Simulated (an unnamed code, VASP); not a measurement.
# HfO2: VASP beside the unnamed code, part 2 of 3

One calculation is typed for both programs; each brings its own data sets. How far apart do they land? The cell is taken from a series of runs on this material, whose earlier steps may have relaxed, scaled, displaced or heated it; both programs get it as it stands.

VASP 6.6.1 and the unnamed code.

So far: Set-up; the unnamed code: zone-centre phonons, PBEsol, pair 1.

## 3. VASP: zone-centre phonons, PBEsol, pair 1

Level of this step: PBEsol; plane waves and PAW (O, Hf_pv) (VASP).

The same cell, functional and mesh now go to VASP, with its own data sets.

Lines of VASP's logs that name or quote its potential files are left out.

INCAR

```
SYSTEM = HfO2
PREC = Accurate
ENCUT = 600
EDIFF = 1E-08
NELM = 120
ISMEAR = 0
SIGMA = 0.01
LREAL = .FALSE.
ALGO = Normal
GGA = PS
NBANDS = 17
LASPH = .TRUE.
LORBIT = 11
LWAVE = .FALSE.
LCHARG = .FALSE.
ISIF = 2
IBRION = 8
LEPSILON = .TRUE.
GGA_COMPAT = .FALSE.
EFERMI = MIDGAP
KPAR = 2
```

POSCAR

```
HfO2
1.0
   -0.0731011517      2.4995983905      2.4995983905
    2.4995983905     -0.0731011517      2.4995983905
    2.4995983905      2.4995983905     -0.0731011517
O Hf
2 1
Direct
    0.2524732967      0.2524732967      0.2524732967
    0.7475267033      0.7475267033      0.7475267033
    0.0000000000      0.0000000000      0.0000000000
```

KPOINTS

```
Automatic mesh
0
Gamma
8 8 8
0 0 0
```

Potentials, in the order of the species: O and Hf_pv (PBE family, release 64).

The run is started by

```console
mpirun -np 2 vasp_std
```

What it wrote:

```text
[banner, memory and clock lines left out]
running    2 mpi-ranks, on    1 nodes
 distrk:  each k-point on    1 cores,    2 groups
 distr:  one band on    1 cores,    1 groups

 POSCAR found type information on POSCAR O Hf
 POSCAR found :  2 types and       3 ions
|                                                                             |
|               ----> ADVICE to this user running VASP <----                  |
|                                                                             |
|     You enforced a specific xc type in the INCAR file but a different       |
|     [... a line on the potential file left out ...]
|     I HOPE YOU KNOW WHAT YOU ARE DOING!                                     |
|                                                                             |

 LDA part: xc-table for (Slater+PW92), standard interpolation
 POSCAR, INCAR and KPOINTS ok, starting setup
 FFT: planning ... GRIDC
 FFT: planning ... GRID_SOFT
 FFT: planning ... GRID
 WAVECAR not read
 entering main loop
       N       E                     dE             d eps       ncg     rms          rms(c)
DAV:   1     0.983568213880E+02    0.98357E+02   -0.13747E+04  2210   0.143E+03
DAV:   2    -0.327849314344E+02   -0.13114E+03   -0.12815E+03  2928   0.311E+02
DAV:   3    -0.368272813192E+02   -0.40423E+01   -0.40318E+01  2595   0.491E+01
DAV:   4    -0.368500321247E+02   -0.22751E-01   -0.22747E-01  2876   0.408E+00
DAV:   5    -0.368501779896E+02   -0.14586E-03   -0.14586E-03  2749   0.299E-01    0.492E+01
DAV:   6    -0.317857518160E+02    0.50644E+01   -0.20842E+01  2294   0.322E+01    0.423E+01
DAV:   7    -0.316531583067E+02    0.13259E+00   -0.69644E-01  2520   0.715E+00    0.286E+01
DAV:   8    -0.316195771611E+02    0.33581E-01   -0.25420E-01  2239   0.479E+00    0.787E+00
DAV:   9    -0.316017011258E+02    0.17876E-01   -0.51295E-02  2261   0.201E+00    0.248E+00
DAV:  10    -0.316016331090E+02    0.68017E-04   -0.30157E-03  2693   0.427E-01    0.139E-01
DAV:  11    -0.316016217047E+02    0.11404E-04   -0.15498E-04  2634   0.103E-01    0.159E-01
DAV:  12    -0.316016260868E+02   -0.43821E-05   -0.24788E-05  2471   0.363E-02    0.304E-02
DAV:  13    -0.316016265150E+02   -0.42825E-06   -0.73611E-07  2857   0.730E-03    0.846E-03
DAV:  14    -0.316016265964E+02   -0.81366E-07   -0.56915E-08  2472   0.189E-03    0.138E-03
DAV:  15    -0.316016265872E+02    0.91995E-08   -0.54030E-09  1705   0.532E-04
   1 F= -.31601627E+02 E0= -.31601627E+02  d E =0.000000E+00
 Linear response reoptimize wavefunctions to high precision
DAV:   1    -0.316016265854E+02    0.18174E-08   -0.44256E-10  1554   0.167E-04
DAV:   2    -0.316016265854E+02   -0.39336E-10   -0.21357E-11  1153   0.418E-05
 Linear response G [H, r] |phi>, progress :
  Direction:   1
       N       E                     dE             d eps       ncg     rms
RMM:   1    -0.910440762943E+02   -0.91044E+02    0.72345E+02  3228   0.190E+02
RMM:   2    -0.904747810573E+02    0.56930E+00   -0.20686E+01  3536   0.303E+01
RMM:   3    -0.905204850806E+02   -0.45704E-01   -0.10096E+00  4419   0.413E+00
RMM:   4    -0.905256702559E+02   -0.51852E-02   -0.60014E-02  4578   0.899E-01
RMM:   5    -0.905264022089E+02   -0.73195E-03   -0.52838E-03  4611   0.209E-01
RMM:   6    -0.905264489928E+02   -0.46784E-04   -0.40609E-04  4604   0.515E-02
RMM:   7    -0.905264542508E+02   -0.52580E-05   -0.19901E-05  4571   0.138E-02
RMM:   8    -0.905264534808E+02    0.76992E-06    0.55154E-04  4186   0.386E-03
RMM:   9    -0.905264540592E+02   -0.57841E-06    0.35918E-04  3800   0.126E-03
RMM:  10    -0.905264540228E+02    0.36401E-07    0.18156E-04  3608   0.526E-04
RMM:  11    -0.905264537508E+02    0.27207E-06    0.23891E-05  3100   0.307E-04
RMM:  12    -0.905264538606E+02   -0.10985E-06    0.37131E-06  2684   0.238E-04
RMM:  13    -0.905264537700E+02    0.90595E-07   -0.39733E-06  2465   0.217E-04
RMM:  14    -0.905264538157E+02   -0.45643E-07   -0.78903E-06  2383   0.211E-04
RMM:  15    -0.905264537784E+02    0.37308E-07   -0.18737E-06  2328   0.210E-04
RMM:  16    -0.905264537348E+02    0.43530E-07    0.12804E-06  2265   0.208E-04
 Linear response G [H, r] |phi>, progress :
  Direction:   2
       N       E                     dE             d eps       ncg     rms
RMM:   1    -0.885244426642E+02   -0.88524E+02    0.75826E+02  3206   0.190E+02
RMM:   2    -0.864278387933E+02    0.20966E+01   -0.20834E+01  3603   0.308E+01
RMM:   3    -0.864488623855E+02   -0.21024E-01   -0.84755E-01  4470   0.409E+00
RMM:   4    -0.864563818470E+02   -0.75195E-02   -0.50997E-02  4640   0.883E-01
RMM:   5    -0.864569892464E+02   -0.60740E-03   -0.45036E-03  4626   0.208E-01
RMM:   6    -0.864570295304E+02   -0.40284E-04   -0.45003E-04  4672   0.550E-02
RMM:   7    -0.864570313579E+02   -0.18275E-05   -0.37940E-05  4661   0.137E-02
[...]
change of polarisation eV/A/(eV/A) component  1 :     0.854     0.011    -0.002
 dielectric tensor                  component  1 :     5.739     0.063    -0.012
 Linear response to external field (no local field effect), progress :
  Direction:   2
       N       E                     dE             d eps       ncg     rms          rms(c)
RMM:   1    -0.360016306411E+00   -0.36002E+00   -0.14686E+00  4775   0.380E+00
RMM:   2    -0.367718371451E+00   -0.77021E-02   -0.10264E-02  3557   0.654E-01
[...]
dielectric tensor                  component  1 :     5.341     0.036     0.020
 Linear response to external field, progress :
  Direction:   2
       N       E                     dE             d eps       ncg     rms          rms(c)
RMM:   1    -0.398040468811E+00   -0.39804E+00   -0.16859E+00 10790   0.391E+00
RMM:   2    -0.405387712603E+00   -0.73472E-02   -0.12520E-02  8256   0.682E-01    0.154E+00
RMM:   3    -0.398451043398E+00    0.69367E-02   -0.70027E-03  8019   0.614E-01    0.817E-01
RMM:   4    -0.409221628431E+00   -0.10771E-01   -0.73253E-03  8535   0.642E-01    0.159E-01
RMM:   5    -0.411828970560E+00   -0.26073E-02   -0.30040E-04  8727   0.117E-01    0.111E-01
RMM:   6    -0.413858973566E+00   -0.20300E-02   -0.66368E-05  8202   0.662E-02    0.281E-02
RMM:   7    -0.414325300577E+00   -0.46633E-03   -0.38956E-06  8945   0.162E-02    0.130E-02
RMM:   8    -0.414424955880E+00   -0.99655E-04   -0.90868E-07  9178   0.734E-03    0.158E-03
RMM:   9    -0.414438551546E+00   -0.13596E-04   -0.35825E-08  9556   0.122E-03    0.654E-04
RMM:  10    -0.414443418451E+00   -0.48669E-05   -0.55716E-09  9173   0.434E-04    0.218E-04
RMM:  11    -0.414444046325E+00   -0.62787E-06    0.27048E-08  8013   0.123E-04    0.371E-05
RMM:  12    -0.414443667850E+00    0.37848E-06   -0.65752E-08  4796   0.435E-05    0.146E-05
RMM:  13    -0.414443583589E+00    0.84261E-07   -0.12434E-08  3574   0.427E-05    0.253E-06
 change of polarisation eV/A/(eV/A) component  2 :     0.003     0.782     0.007
 dielectric tensor                  component  2 :     0.017     5.341     0.038
 Linear response to external field, progress :
  Direction:   3
       N       E                     dE             d eps       ncg     rms          rms(c)
RMM:   1    -0.398051428863E+00   -0.39805E+00   -0.16860E+00 10782   0.390E+00
RMM:   2    -0.405387304587E+00   -0.73359E-02   -0.12509E-02  8256   0.681E-01    0.154E+00
RMM:   3    -0.398451043480E+00    0.69363E-02   -0.70031E-03  8018   0.614E-01    0.817E-01
RMM:   4    -0.409222708815E+00   -0.10772E-01   -0.73246E-03  8532   0.642E-01    0.159E-01
RMM:   5    -0.411829525290E+00   -0.26068E-02   -0.30020E-04  8725   0.117E-01    0.111E-01
RMM:   6    -0.413858618768E+00   -0.20291E-02   -0.66348E-05  8204   0.661E-02    0.281E-02
RMM:   7    -0.414325194711E+00   -0.46658E-03   -0.38906E-06  8946   0.161E-02    0.130E-02
RMM:   8    -0.414424923228E+00   -0.99729E-04   -0.90925E-07  9181   0.734E-03    0.157E-03
RMM:   9    -0.414438484942E+00   -0.13562E-04   -0.39567E-08  9559   0.122E-03    0.653E-04
RMM:  10    -0.414443364669E+00   -0.48797E-05   -0.29277E-08  9198   0.434E-04    0.219E-04
RMM:  11    -0.414443994612E+00   -0.62994E-06   -0.12364E-07  7975   0.123E-04    0.362E-05
RMM:  12    -0.414443607632E+00    0.38698E-06   -0.40406E-08  4789   0.434E-05    0.149E-05
RMM:  13    -0.414443522891E+00    0.84741E-07   -0.11944E-08  3633   0.428E-05    0.294E-06
 change of polarisation eV/A/(eV/A) component  3 :     0.008     0.002     0.782
 dielectric tensor                  component  3 :     0.045     0.010     5.341
 Linear response DOF=           2
 Linear response progress:
  Degree of freedom:   1/  2
       N       E                     dE             d eps       ncg     rms          rms(c)
RMM:   1    -0.373687442186E+00   -0.37369E+00    0.23658E-01 11117   0.376E+00
RMM:   2    -0.362790529982E+00    0.10897E-01   -0.10419E-02  7876   0.672E-01    0.673E-01
RMM:   3    -0.364119024632E+00   -0.13285E-02   -0.82350E-04  7583   0.177E-01    0.410E-01
RMM:   4    -0.366259517621E+00   -0.21405E-02   -0.68075E-04  7651   0.172E-01    0.438E-02
RMM:   5    -0.366015482467E+00    0.24404E-03   -0.33878E-05  8707   0.339E-02    0.283E-02
RMM:   6    -0.365975480074E+00    0.40002E-04   -0.15578E-06  9224   0.650E-03    0.248E-02
RMM:   7    -0.365974420424E+00    0.10597E-05   -0.73086E-08  9286   0.116E-03    0.238E-02
RMM:   8    -0.365968441802E+00    0.59786E-05   -0.13855E-07  8747   0.269E-03    0.138E-02
RMM:   9    -0.365973360575E+00   -0.49188E-05   -0.25636E-08  8958   0.112E-03    0.683E-03
RMM:  10    -0.365974099158E+00   -0.73858E-06    0.31120E-09  9556   0.215E-04    0.398E-03
RMM:  11    -0.365974436805E+00   -0.33765E-06    0.14522E-08  9524   0.138E-04    0.467E-04
RMM:  12    -0.365974383972E+00    0.52833E-07    0.31383E-08  9507   0.626E-05    0.843E-04
RMM:  13    -0.365974359700E+00    0.24273E-07    0.26260E-08  9873   0.330E-05    0.489E-05
RMM:  14    -0.365974367659E+00   -0.79589E-08    0.99033E-09  9797   0.107E-05    0.331E-05
 first order change of Fermi-energy   0.33014E-01
 force on displaced ion       1 direction 1 : -10.481  -0.316  -0.316
 Born effective charge ion    1 direction 1 :  -2.758  -0.030  -0.030
 Linear response progress:
  Degree of freedom:   2/  2
       N       E                     dE             d eps       ncg     rms          rms(c)
RMM:   1    -0.233335847472E+00   -0.23334E+00    0.21789E+00  6123   0.973E+00
RMM:   2    -0.226770401954E+00    0.65654E-02   -0.28510E-02  7679   0.116E+00    0.777E-01
RMM:   3    -0.225894187443E+00    0.87621E-03   -0.99186E-04  9512   0.158E-01    0.409E-01
RMM:   4    -0.225204508250E+00    0.68968E-03   -0.11934E-04 10261   0.671E-02    0.188E-01
RMM:   5    -0.224803688545E+00    0.40082E-03   -0.23293E-05 10171   0.349E-02    0.183E-02
RMM:   6    -0.224814132036E+00   -0.10443E-04   -0.32645E-06 10524   0.102E-02    0.167E-02
RMM:   7    -0.224818642977E+00   -0.45109E-05   -0.38288E-07 11047   0.349E-03    0.140E-02
RMM:   8    -0.224818595881E+00    0.47096E-07   -0.33680E-06 10496   0.118E-03    0.330E-03
RMM:   9    -0.224815450609E+00    0.31453E-05   -0.19892E-06 10698   0.695E-04    0.663E-04
RMM:  10    -0.224815683711E+00   -0.23310E-06   -0.13423E-06 11251   0.207E-04    0.912E-05
RMM:  11    -0.224815818330E+00   -0.13462E-06   -0.73880E-07 11876   0.870E-05    0.933E-05
RMM:  12    -0.224815846455E+00   -0.28125E-07   -0.49642E-07 11488   0.406E-05    0.799E-05
RMM:  13    -0.224815856370E+00   -0.99150E-08   -0.27156E-07 11128   0.250E-05    0.144E-05
RMM:  14    -0.224815857147E+00   -0.77780E-09   -0.16475E-07 10339   0.166E-05    0.917E-06
RMM:  15    -0.224815859828E+00   -0.26806E-08   -0.84358E-08  8429   0.128E-05    0.302E-06
 first order change of Fermi-energy  -0.72849E-04
 force on displaced ion       3 direction 1 :  -4.623  -0.801  -0.801
 Born effective charge ion    3 direction 1 :   5.516   0.060   0.060
 Born effective charges drift removed
 Linear response finished
```

OUTCAR, selected parts (step 3):

```text
ion  position               nearest neighbor table
   1  0.252  0.252  0.252-   3 2.15   3 2.21   3 2.21   3 2.21
   2  0.748  0.748  0.748-   3 2.15   3 2.21   3 2.21   3 2.21
   3  0.000  0.000  0.000-   1 2.15   2 2.15   2 2.21   2 2.21   2 2.21   1 2.21   1 2.21   1 2.21

  LATTYP: Found a trigonal (rhomboedric) cell.
 ALAT       =     3.5357217093
 COS(alpha) =     0.4705536139

 Subroutine GETGRP returns: Found 12 space group operations
 (whereof 12 operations were pure point group operations)

The static configuration has the point symmetry D_3d.

 Found     65 irreducible k-points:

   k-points           NKPTS =     65   k-points in BZ     NKDIM =     65   number of bands    NBANDS=     17

   dimension x,y,z NGX =    28 NGY =   28 NGZ =   28
   dimension x,y,z NGXF=    56 NGYF=   56 NGZF=   56

   ENCUT  =  600.0 eV  44.10 Ry    6.64 a.u.   7.06  7.06  7.06*2*pi/ulx,y,z

   NELECT =      22.0000    total number of electrons

 k-points in reciprocal lattice and weights: Automatic mesh
   0.00000000  0.00000000  0.00000000       0.002
   0.12500000  0.00000000  0.00000000       0.012
   0.25000000  0.00000000  0.00000000       0.012
   0.37500000 -0.00000000 -0.00000000       0.012
   0.50000000  0.00000000  0.00000000       0.006
   0.12500000  0.12500000 -0.00000000       0.012
   0.25000000  0.12500000 -0.00000000       0.023
   0.37500000  0.12500000 -0.00000000       0.023
   0.50000000  0.12500000 -0.00000000       0.023
[...]
-0.37500000  0.50000000  0.37500000       0.012
   0.50000000  0.50000000  0.50000000       0.002

 average (electrostatic) potential at core
       1 -69.6019       2 -69.6019       3 -37.1372

  Total       -1.5861405     -1.5861405     -1.5861405      0.3874011      0.3874011      0.3874011
  in kB      -77.9419490    -77.9419490    -77.9419490     19.0366457     19.0366457     19.0366457
  external PRESSURE =     -77.9419490 kB  Pullay stress =       0.0000000 kB

  energy-cutoff  :      600.00
  volume of cell :       32.60
      direct lattice vectors                 reciprocal lattice vectors
    -0.073101152  2.499598391  2.499598391    -0.191464338  0.197232431  0.197232431
     2.499598391 -0.073101152  2.499598391     0.197232431 -0.191464338  0.197232431
     2.499598391  2.499598391 -0.073101152     0.197232431  0.197232431 -0.191464338

 POSITION                                       TOTAL-FORCE (eV/Angst)
 -----------------------------------------------------------------------------------
      1.24371      1.24371      1.24371        -0.014515     -0.014515     -0.014515
      3.68239      3.68239      3.68239         0.014515      0.014515      0.014515
      0.00000      0.00000      0.00000        -0.000000      0.000000     -0.000000
 -----------------------------------------------------------------------------------
    total drift:                               -0.000000     -0.000000     -0.000000

 MACROSCOPIC STATIC DIELECTRIC TENSOR (including local field effects in DFT)
 ------------------------------------------------------
           5.340782     0.027608     0.027608
           0.027608     5.340782     0.027608
           0.027608     0.027608     5.340782
 ------------------------------------------------------

 PIEZOELECTRIC TENSOR (including local field effects)  for field in x, y, z        (C/m^2)
          XX          YY          ZZ          XY          YZ          ZX
  --------------------------------------------------------------------------------
  x     0.00000     0.00000     0.00000     0.00000     0.00000     0.00000
  y     0.00000     0.00000     0.00000     0.00000     0.00000     0.00000
  z     0.00000     0.00000     0.00000     0.00000     0.00000     0.00000

 BORN EFFECTIVE CHARGES (including local field effects) (in |e|, cummulative output)
 ---------------------------------------------------------------------------------
 ion    1
    1    -2.75819    -0.03022    -0.03022
    2    -0.03022    -2.75819    -0.03022
    3    -0.03022    -0.03022    -2.75819
 ion    2
    1    -2.75819    -0.03022    -0.03022
    2    -0.03022    -2.75819    -0.03022
    3    -0.03022    -0.03022    -2.75819
 ion    3
    1     5.51638     0.06043     0.06043
    2     0.06043     5.51638     0.06043
    3     0.06043     0.06043     5.51638

 Eigenvectors and eigenvalues of the dynamical matrix
 ----------------------------------------------------

   1 f  =   17.084728 THz   107.346514 2PiTHz  569.885195 cm-1    70.656727 meV
             X         Y         Z           dx          dy          dz
      1.243708  1.243708  1.243708     0.408248    0.408248    0.408248
      3.682388  3.682388  3.682388    -0.408248   -0.408248   -0.408248
      0.000000  0.000000  0.000000     0.000000    0.000000    0.000000

   2 f  =   16.777754 THz   105.417735 2PiTHz  559.645618 cm-1    69.387182 meV
             X         Y         Z           dx          dy          dz
      1.243708  1.243708  1.243708    -0.136553    0.554090   -0.417537
      3.682388  3.682388  3.682388     0.136553   -0.554090    0.417537
      0.000000  0.000000  0.000000    -0.000000   -0.000000   -0.000000

   3 f  =   16.777754 THz   105.417735 2PiTHz  559.645618 cm-1    69.387182 meV
             X         Y         Z           dx          dy          dz
      1.243708  1.243708  1.243708    -0.560969    0.162226    0.398743
      3.682388  3.682388  3.682388     0.560969   -0.162226   -0.398743
      0.000000  0.000000  0.000000    -0.000000    0.000000    0.000000

   4 f  =    7.492789 THz    47.078582 2PiTHz  249.932541 cm-1    30.987672 meV
             X         Y         Z           dx          dy          dz
      1.243708  1.243708  1.243708     0.375977    0.375977    0.375977
      3.682388  3.682388  3.682388     0.375977    0.375977    0.375977
      0.000000  0.000000  0.000000    -0.224978   -0.224978   -0.224978

   5 f  =    5.855806 THz    36.793117 2PiTHz  195.328679 cm-1    24.217659 meV
             X         Y         Z           dx          dy          dz
      1.243708  1.243708  1.243708     0.220392    0.308634   -0.529026
      3.682388  3.682388  3.682388     0.220392    0.308634   -0.529026
      0.000000  0.000000  0.000000    -0.132269   -0.185228    0.317497

   6 f  =    5.855806 THz    36.793117 2PiTHz  195.328679 cm-1    24.217659 meV
             X         Y         Z           dx          dy          dz
      1.243708  1.243708  1.243708    -0.483623    0.432676    0.050946
      3.682388  3.682388  3.682388    -0.483623    0.432676    0.050946
      0.000000  0.000000  0.000000     0.290248   -0.259673   -0.030576

   7 f/i=    0.001882 THz     0.011823 2PiTHz    0.062768 cm-1     0.007782 meV
             X         Y         Z           dx          dy          dz
      1.243708  1.243708  1.243708    -0.159084   -0.159084   -0.159084
      3.682388  3.682388  3.682388    -0.159084   -0.159084   -0.159084
      0.000000  0.000000  0.000000    -0.531712   -0.531712   -0.531712

   8 f/i=    0.004747 THz     0.029825 2PiTHz    0.158338 cm-1     0.019631 meV
             X         Y         Z           dx          dy          dz
      1.243708  1.243708  1.243708     0.113502    0.112039   -0.225541
      3.682388  3.682388  3.682388     0.113502    0.112039   -0.225541
      0.000000  0.000000  0.000000     0.378242    0.373369   -0.751611

   9 f/i=    0.004747 THz     0.029825 2PiTHz    0.158338 cm-1     0.019631 meV
             X         Y         Z           dx          dy          dz
      1.243708  1.243708  1.243708     0.194902   -0.195747    0.000844
      3.682388  3.682388  3.682388     0.194902   -0.195747    0.000844
      0.000000  0.000000  0.000000     0.649508   -0.652321    0.002814

 MACROSCOPIC STATIC DIELECTRIC TENSOR IONIC CONTRIBUTION
 ------------------------------------------------------
          38.299965    -4.992538    -4.992538
          -4.992538    38.299965    -4.992538
          -4.992538    -4.992538    38.299965
 ------------------------------------------------------

 ELASTIC MODULI CONTR FROM IONIC RELAXATION (kBar)
 Direction    XX          YY          ZZ          XY          YZ          ZX
 --------------------------------------------------------------------------------
 XX         -16.4782    -14.7738    -14.7738    -50.1245    -34.0180    -49.1954
 YY         -14.7738    -16.4782    -14.7738    -49.1954    -50.1245    -34.0180
 ZZ         -14.7738    -14.7738    -16.4782    -34.0180    -49.1954    -50.1245
 XY         -50.1245    -49.1954    -34.0180   -224.7178    -80.7827    -80.7827
 YZ         -34.0180    -50.1245    -49.1954    -80.7827   -224.7178    -80.7827
 ZX         -49.1954    -34.0180    -50.1245    -80.7827    -80.7827   -224.7178
 --------------------------------------------------------------------------------

 PIEZOELECTRIC TENSOR IONIC CONTR  for field in x, y, z        (C/m^2)
          XX          YY          ZZ          XY          YZ          ZX
  --------------------------------------------------------------------------------
  x    -0.00000    -0.00000    -0.00000    -0.00000    -0.00000    -0.00000
  y     0.00000     0.00000     0.00000     0.00000     0.00000     0.00000
  z    -0.00000    -0.00000     0.00000    -0.00000    -0.00000     0.00000
```

Energies printed during the response cycles are not total energies of the cell.

(Part 2 of 3 ends here.)

[Lines on the potential files, build, host, timing and source positions are cut from VASP's logs without a mark.]

[Logs are printed without paths, hosts, clocks, repeated set-up lines and the standing remarks that a program may print on its own settings, such as how far it seeks lower states.]

[Hosts, paths, dates, database ids (printed as entryN), source tags and the programs' standing remarks are cut or masked in the printed files.]

[VASP runs that did not converge can be left out without a line of their own.]
